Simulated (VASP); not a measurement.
# Ta5Sb4 (I4/m) in VASP: single point with r2SCAN

Aim: the single point of Ta5Sb4 with r2SCAN.

Everything below comes from runs of VASP 6.6.1. Logs are shortened: lines on timing, memory, paths and dates and some standing lists are left out, and cuts for length are marked.

### Step 1. The cell of the first run

The structure is tetragonal, space group I4/m (No. 87). The conventional cell has a = 10.385 Å, b = 10.385 Å, c = 3.594 Å, α = 90.00°, β = 90.00°, γ = 90.00°. Ta (site symmetry 4/m) has 10 Ta at 2.97 to 3.59 Å and 4 Sb at 3.12 Å within 3.9 Å. Within 3.7 Å of Ta (site symmetry m) lie 5 Sb at 2.82 to 2.87 Å and 8 Ta at 2.97 to 3.59 Å. Sb (site symmetry m) has 6 Ta at 2.82 to 3.12 Å and 6 Sb at 3.58 to 3.59 Å within 3.7 Å.

### Step 2. Single point, r2SCAN

The input, POSCAR:

```
Ta5Sb4
1.0
    0.0000000000      0.0000000000      3.5942860000
    5.1926650000     -5.1926650000      1.7971430000
    5.1926650000      5.1926650000     -1.7971430000
Ta Sb
5 4
Direct
    0.0000000000      0.0000000000      0.0000000000
    0.3121200000      0.0586600000      0.6829000000
    0.3707800000      0.3171000000      0.0586600000
    0.6878800000      0.9413400000      0.3171000000
    0.6292200000      0.6829000000      0.9413400000
    0.0516100000      0.2442700000      0.3474900000
    0.2958800000      0.6525100000      0.2442700000
    0.9483900000      0.7557300000      0.6525100000
    0.7041200000      0.3474900000      0.7557300000
```

The input, INCAR.step1:

```
  PREC = Accurate
  ENCUT = 520
  ISMEAR = -1
  SIGMA = 0.1
  LREAL = F
  LASPH = T
  NELM = 60
  NBANDS = 48
  GGA = PE
  ALGO = Normal
  EDIFF = 1E-4
  LWAVE = T
  LCHARG = F
```

The input, INCAR.step2:

```
  PREC = Accurate
  ENCUT = 520
  EDIFF = 1E-6
  ISMEAR = -1
  SIGMA = 0.1
  LREAL = F
  LASPH = T
  NELM = 60
  ALGO = Normal
  ISIF = 2
  LWAVE = F
  LCHARG = F
  METAGGA = R2SCAN
  LMIXTAU = T
  NBANDS = 48
  ISTART = 1
```

The input, KPOINTS:

```
Automatic mesh
0
Gamma
  7 7 7
```

Potentials or basis: VASP PAW PBE potentials, release 64 (Ta_pv, Sb).

On the command line:

```sh
cat potpaw_PBE.64/Ta_pv/POTCAR potpaw_PBE.64/Sb/POTCAR > POTCAR
cp INCAR.step1 INCAR
mpirun -np 1 vasp_std > vasp.out
cp INCAR.step2 INCAR
mpirun -np 1 vasp_std > vasp.out
```

OUTCAR:

```text
PREC = Accurate
   ENCUT = 520
   EDIFF = 1E-6
   ISMEAR = -1
   LREAL = F
   LASPH = T
   NELM = 60
   ISIF = 2
   METAGGA = R2SCAN
   ISTART = 1

 ion  position               nearest neighbor table
   1  0.000  0.000  0.000-   4 2.97   5 2.97   2 2.97   3 2.97   4 2.97   5 2.97   2 2.97   3 2.97
                             8 3.12   9 3.12   6 3.12   7 3.12
   2  0.312  0.059  0.683-   6 2.82   9 2.83   9 2.83   8 2.87   8 2.87   1 2.97   1 2.97   4 3.34
                             4 3.34   5 3.35   3 3.35
   3  0.371  0.317  0.059-   7 2.82   6 2.83   6 2.83   9 2.87   9 2.87   1 2.97   1 2.97   5 3.34
                             5 3.34   2 3.35   4 3.35
   4  0.688  0.941  0.317-   8 2.82   7 2.83   7 2.83   6 2.87   6 2.87   1 2.97   1 2.97   2 3.34
                             2 3.34   5 3.35   3 3.35
   5  0.629  0.683  0.941-   9 2.82   8 2.83   8 2.83   7 2.87   7 2.87   1 2.97   1 2.97   3 3.34
                             3 3.34   4 3.35   2 3.35
   6  0.052  0.244  0.347-   2 2.82   3 2.83   3 2.83   4 2.87   4 2.87   1 3.12   9 3.58   7 3.58
                             7 3.58   9 3.58
   7  0.296  0.653  0.244-   3 2.82   4 2.83   4 2.83   5 2.87   5 2.87   1 3.12   8 3.58   6 3.58
                             6 3.58   8 3.58
   8  0.948  0.756  0.653-   4 2.82   5 2.83   5 2.83   2 2.87   2 2.87   1 3.12   7 3.58   9 3.58
                             9 3.58   7 3.58
   9  0.704  0.347  0.756-   5 2.82   2 2.83   2 2.83   3 2.87   3 2.87   1 3.12   6 3.58   8 3.58
                             8 3.58   6 3.58

  LATTYP: Found a body centered tetragonal cell.
 ALAT       =    10.3853300000
 C/A-ratio  =     0.3460926133

  Lattice vectors:

 A1 = (   5.1926650000,  -5.1926650000,  -1.7971430000)
 A2 = (  -5.1926650000,   5.1926650000,  -1.7971430000)
 A3 = (   5.1926650000,   5.1926650000,   1.7971430000)

Analysis of symmetry for initial positions (statically):
=====================================================================
 Subroutine PRICEL returns:
 Original cell was already a primitive cell.

 Routine SETGRP: Setting up the symmetry group for a
 body centered tetragonal supercell.

 Subroutine GETGRP returns: Found  8 space group operations
 (whereof  8 operations were pure point group operations)
 out of a pool of 16 trial point group operations.

The static configuration has the point symmetry C_4h.

Analysis of symmetry for dynamics (positions and initial velocities):
=====================================================================
 Subroutine PRICEL returns:
 Original cell was already a primitive cell.

 Routine SETGRP: Setting up the symmetry group for a
 body centered tetragonal supercell.

 Subroutine GETGRP returns: Found  8 space group operations
 (whereof  8 operations were pure point group operations)
 out of a pool of 16 trial point group operations.

The dynamic configuration has the point symmetry C_4h.

 Subroutine INISYM returns: Found  8 space group operations
 (whereof  8 operations are pure point group operations),
 and found     1 'primitive' translations

----------------------------------------------------------------------------------------

                                     Primitive cell

  volume of cell :     193.8310

  direct lattice vectors                    reciprocal lattice vectors
     0.000000000  0.000000000  3.594286000     0.000000000  0.096289670  0.278219374
     5.192665000 -5.192665000  1.797143000     0.096289670 -0.096289670  0.000000000
     5.192665000  5.192665000 -1.797143000     0.096289670  0.096289670  0.000000000

  length of vectors
     3.594286000  7.560242229  7.560242229     0.294410802  0.136174157  0.136174157

  position of ions in fractional coordinates (direct lattice)
     0.000000000  0.000000000  0.000000000
     0.312120000  0.058660000  0.682900000
     0.370780000  0.317100000  0.058660000
     0.687880000  0.941340000  0.317100000
     0.629220000  0.682900000  0.941340000
     0.051610000  0.244270000  0.347490000
     0.295880000  0.652510000  0.244270000
     0.948390000  0.755730000  0.652510000
     0.704120000  0.347490000  0.755730000

  ion indices of the primitive-cell ions
   primitive index   ion index
                 1           1
                 2           2
                 3           3
                 4           4
                 5           5
                 6           6
                 7           7
                 8           8
                 9           9

----------------------------------------------------------------------------------------

 KPOINTS: Automatic mesh

Automatic generation of k-mesh.
 Grid dimensions read from file:
 generate k-points for:    7    7    7

 Generating k-lattice:

  Cartesian coordinates                     Fractional coordinates (reciprocal lattice)
     0.000000000  0.013755667  0.039745625     0.142857143  0.000000000  0.000000000
     0.013755667 -0.013755667  0.000000000     0.000000000  0.142857143  0.000000000
     0.013755667  0.013755667  0.000000000     0.000000000  0.000000000  0.142857143

  Length of vectors
     0.042058686  0.019453451  0.019453451

  Shift w.r.t. Gamma in fractional coordinates (k-lattice)
     0.000000000  0.000000000  0.000000000

 Subroutine IBZKPT returns following result:
 ===========================================

 Found     52 irreducible k-points:

 Following reciprocal coordinates:
            Coordinates               Weight
  0.000000  0.000000  0.000000      1.000000
  0.142857 -0.000000  0.000000      8.000000
  0.285714  0.000000  0.000000      8.000000
  0.428571 -0.000000  0.000000      8.000000
  0.000000  0.142857  0.000000      4.000000
  0.285714  0.142857  0.000000      8.000000
[... 16 lines left out ...]
  0.000000  0.142857  0.142857      4.000000
  0.285714  0.142857  0.142857      8.000000
 [... further k-points ...]
   k-points           NKPTS =     52   k-points in BZ     NKDIM =     52   number of bands    NBANDS=     48
   number of dos      NEDOS =    301   number of ions     NIONS =      9
   total plane-waves  NPLWV =  87808
   dimension x,y,z NGX =    28 NGY =   56 NGZ =   56
   dimension x,y,z NGXF=    56 NGYF=  112 NGZF=  112
   ions per type =               5   4
   NGX,Y,Z   is equivalent  to a cutoff of  12.95, 12.31, 12.31 a.u.
   NGXF,Y,Z  is equivalent  to a cutoff of  25.90, 24.63, 24.63 a.u.
 SYSTEM =  unknown system
   PREC   = accura    normal or accurate (medium, high low for compatibility)
   ISTART =      1    job   : 0-new  1-cont  2-samecut
   ICHARG =      0    charge: 1-file 2-atom 10-const
   ISPIN  =      1    spin polarized calculation?
   LNONCOLLINEAR =      F non collinear calculations
   LSORBIT =      F    spin-orbit coupling
   LASPH  =      T    aspherical Exc in radial PAW
   ENCUT  =  520.0 eV  38.22 Ry    6.18 a.u.   6.68 14.06 14.06*2*pi/ulx,y,z
   NELM   =     60;   NELMIN=  2; NELMDL=  0     # of ELM steps
   EDIFF  = 0.1E-05   stopping-criterion for ELM
   LREAL  =      F    real-space projection
   EDIFFG = 0.1E-04   stopping-criterion for IOM
   NSW    =      0    number of steps for IOM
   IBRION =     -1    ionic relax: 0-MD 1-quasi-New 2-CG
   NFREE  =      0    steps in history (QN), initial steepest desc. (CG)
   ISIF   =      2    stress and relaxation
   ISYM   =      2    0-nonsym 1-usesym 2-fastsym
   POTIM  = 0.5000    time-step for ionic-motion
   TEBEG  =    0.0;   TEEND  =   0.0 temperature during run
   PSTRESS=    0.0 pullay stress
   NELECT =      75.0000    total number of electrons
   NUPDOWN=      -1.0000    fix difference up-down
   EMIN   =  10.00;   EMAX   =-10.00  energy-range for DOS
   EFERMI =   0.00;   METHOD = LEGACY
   ISMEAR =    -1;   SIGMA  =   0.10  broadening in eV -4-tet -1-fermi 0-gaus
   EFERMI_NEDOS =   21; number of points for ismear=-14 and -15
   IALGO  =     38    algorithm
   IMIX   =      4    mixing-type and parameters
     AMIX     =   0.40;   BMIX     =  1.00
     AMIX_MAG =   1.60;   BMIX_MAG =  1.00
  volume/ion in A,a.u.               =      21.54       145.34
  Fermi-wavevector in a.u.,A,eV,Ry     =   1.192946  2.254341 19.362730  1.423121
  Thomas-Fermi vector in A             =   2.328972
   LORBIT       =      0    0 simple, 1 ext, 2 COOP (PROOUT), +10 PAW based schemes
   METAGGA = R2SCAN    functional components
   LHFCALC =     F    Hartree Fock is set to
   AEXX    =    0.0000 exact exchange contribution
   IVDW    =     0    specifies the selected vdW correction
   LEPSILON=     F    determine dielectric tensor
   LRPA    =     F    only Hartree local field effects (RPA)
 non-spin polarized calculation
  energy-cutoff  :      520.00
  volume of cell :      193.83
 maximum number of plane-waves:      5252
   NGX = 13   NGY = 29   NGZ = 29

 number of electron      75.0000008 magnetization

 Free energy of the ion-electron system (eV)
  ---------------------------------------------------
  ext. energy  EPLUGINS =         0.00000000
  ---------------------------------------------------
  free energy    TOTEN  =      -347.48884074 eV

  energy without entropy =     -347.37067822  energy(sigma->0) =     -347.42975948

 E-fermi :   7.4490     XC(G=0): -12.1985

 val. band max:        7.4452938168   @ k =   0.0000   0.2857   0.2857
 cond. band min:       7.4490668963   @ k =   0.2857   0.1429   0.0000
 fundamental gap:      0.0037730795
 Fermi energy:         7.4489553286

 k-point     1 :       0.0000    0.0000    0.0000
  band No.  band energies     occupation
      1     -28.5639      2.00000
      2     -28.5413      2.00000
      3     -28.5413      2.00000
      4     -28.4538      2.00000
      5     -28.4018      2.00000
      6     -28.3945      2.00000
[... 40 lines left out ...]
     47      10.2664      0.00000
     48      10.2674      0.00000

 k-point     2 :       0.1429   -0.0000    0.0000
  band No.  band energies     occupation
      1     -28.5608      2.00000
      2     -28.5396      2.00000
      3     -28.5385      2.00000
      4     -28.4715      2.00000
      5     -28.4431      2.00000
      6     -28.4423      2.00000
[... 1114 lines left out ...]
 k-point    24 :       0.2857    0.1429    0.1429
  band No.  band energies     occupation
      1     -28.5536      2.00000
      2     -28.5480      2.00000
      3     -28.5320      2.00000
      4     -28.5091      2.00000
      5     -28.4843      2.00000
      6     -28.4776      2.00000
[... 40 lines left out ...]
     47      10.3862      0.00000
     48      10.6876      0.00000

 [... further k-points ...]
[... 5 lines left out ...]
  --------------------------------------------------------------------------------------
  -------------------------------------------------------------------------------------
  Total       -4.5840006     -4.5840006     -4.2753139      0.0000004      0.0000000      0.0000000
  in kB      -37.8906461    -37.8906461    -35.3390893      0.0000030      0.0000000      0.0000000
  external PRESSURE =     -37.0401272 kB  Pullay stress =       0.0000000 kB

 VOLUME and BASIS-vectors are now :
 -----------------------------------------------------------------------------
  energy-cutoff  :      520.00
  volume of cell :      193.83
      direct lattice vectors                 reciprocal lattice vectors
     0.000000000  0.000000000  3.594286000     0.000000000  0.096289670  0.278219374
     5.192665000 -5.192665000  1.797143000     0.096289670 -0.096289670  0.000000000
     5.192665000  5.192665000 -1.797143000     0.096289670  0.096289670  0.000000000

 POSITION                                       TOTAL-FORCE (eV/Angst)
 -----------------------------------------------------------------------------------
      0.00000      0.00000      0.00000         0.000000      0.000000      0.000000
      3.85067      3.24147      0.00000         0.152401      0.122466      0.000000
      1.95120     -1.34199      1.79714        -0.122466      0.152401      0.000000
      6.53466     -3.24147      3.59429        -0.152401     -0.122466     -0.000000
      8.43413      1.34199      1.79714         0.122466     -0.152401     -0.000000
      3.07281      0.53599     -0.00000        -0.342032      0.085680      0.000000
      4.65668     -2.11985      1.79714        -0.085680     -0.342032      0.000000
      7.31252     -0.53599      3.59429         0.342032     -0.085680     -0.000000
      5.72865      2.11985      1.79714         0.085680      0.342032     -0.000000
 -----------------------------------------------------------------------------------
    total drift:                                0.000000      0.000000     -0.000000

  FREE ENERGIE OF THE ION-ELECTRON SYSTEM (eV)
  ---------------------------------------------------
  free  energy   TOTEN  =      -347.4888407356 eV

  energy  without entropy=     -347.3706782186  energy(sigma->0) =     -347.42975948
```

Wall time 56 min (1 thread of Intel Xeon 8259CL, shared host); peak memory 0.57 GiB.

Results:

```yaml
Free_energy: -347.4888 eV
Pressure: -3.7 GPa
Largest_force: 0.353 eV/Å
Band_gap_on_the_k_mesh: zero (an odd number of electrons rules out a gap without spin polarisation)
```

Forces on the atoms (eV/Å):
```
Ta   0.000  0.000  0.000
Ta   0.152  0.122  0.000
Ta  -0.122  0.152  0.000
Ta  -0.152 -0.122  0.000
Ta   0.122 -0.152  0.000
Sb  -0.342  0.086  0.000
Sb  -0.086 -0.342  0.000
Sb   0.342 -0.086  0.000
Sb   0.086  0.342  0.000
```

Caveat: the cell stands under tension; the PAW data sets were made with another functional, which shifts forces and pressure a little; spin-orbit coupling is left out, which moves the levels of the heavy elements.
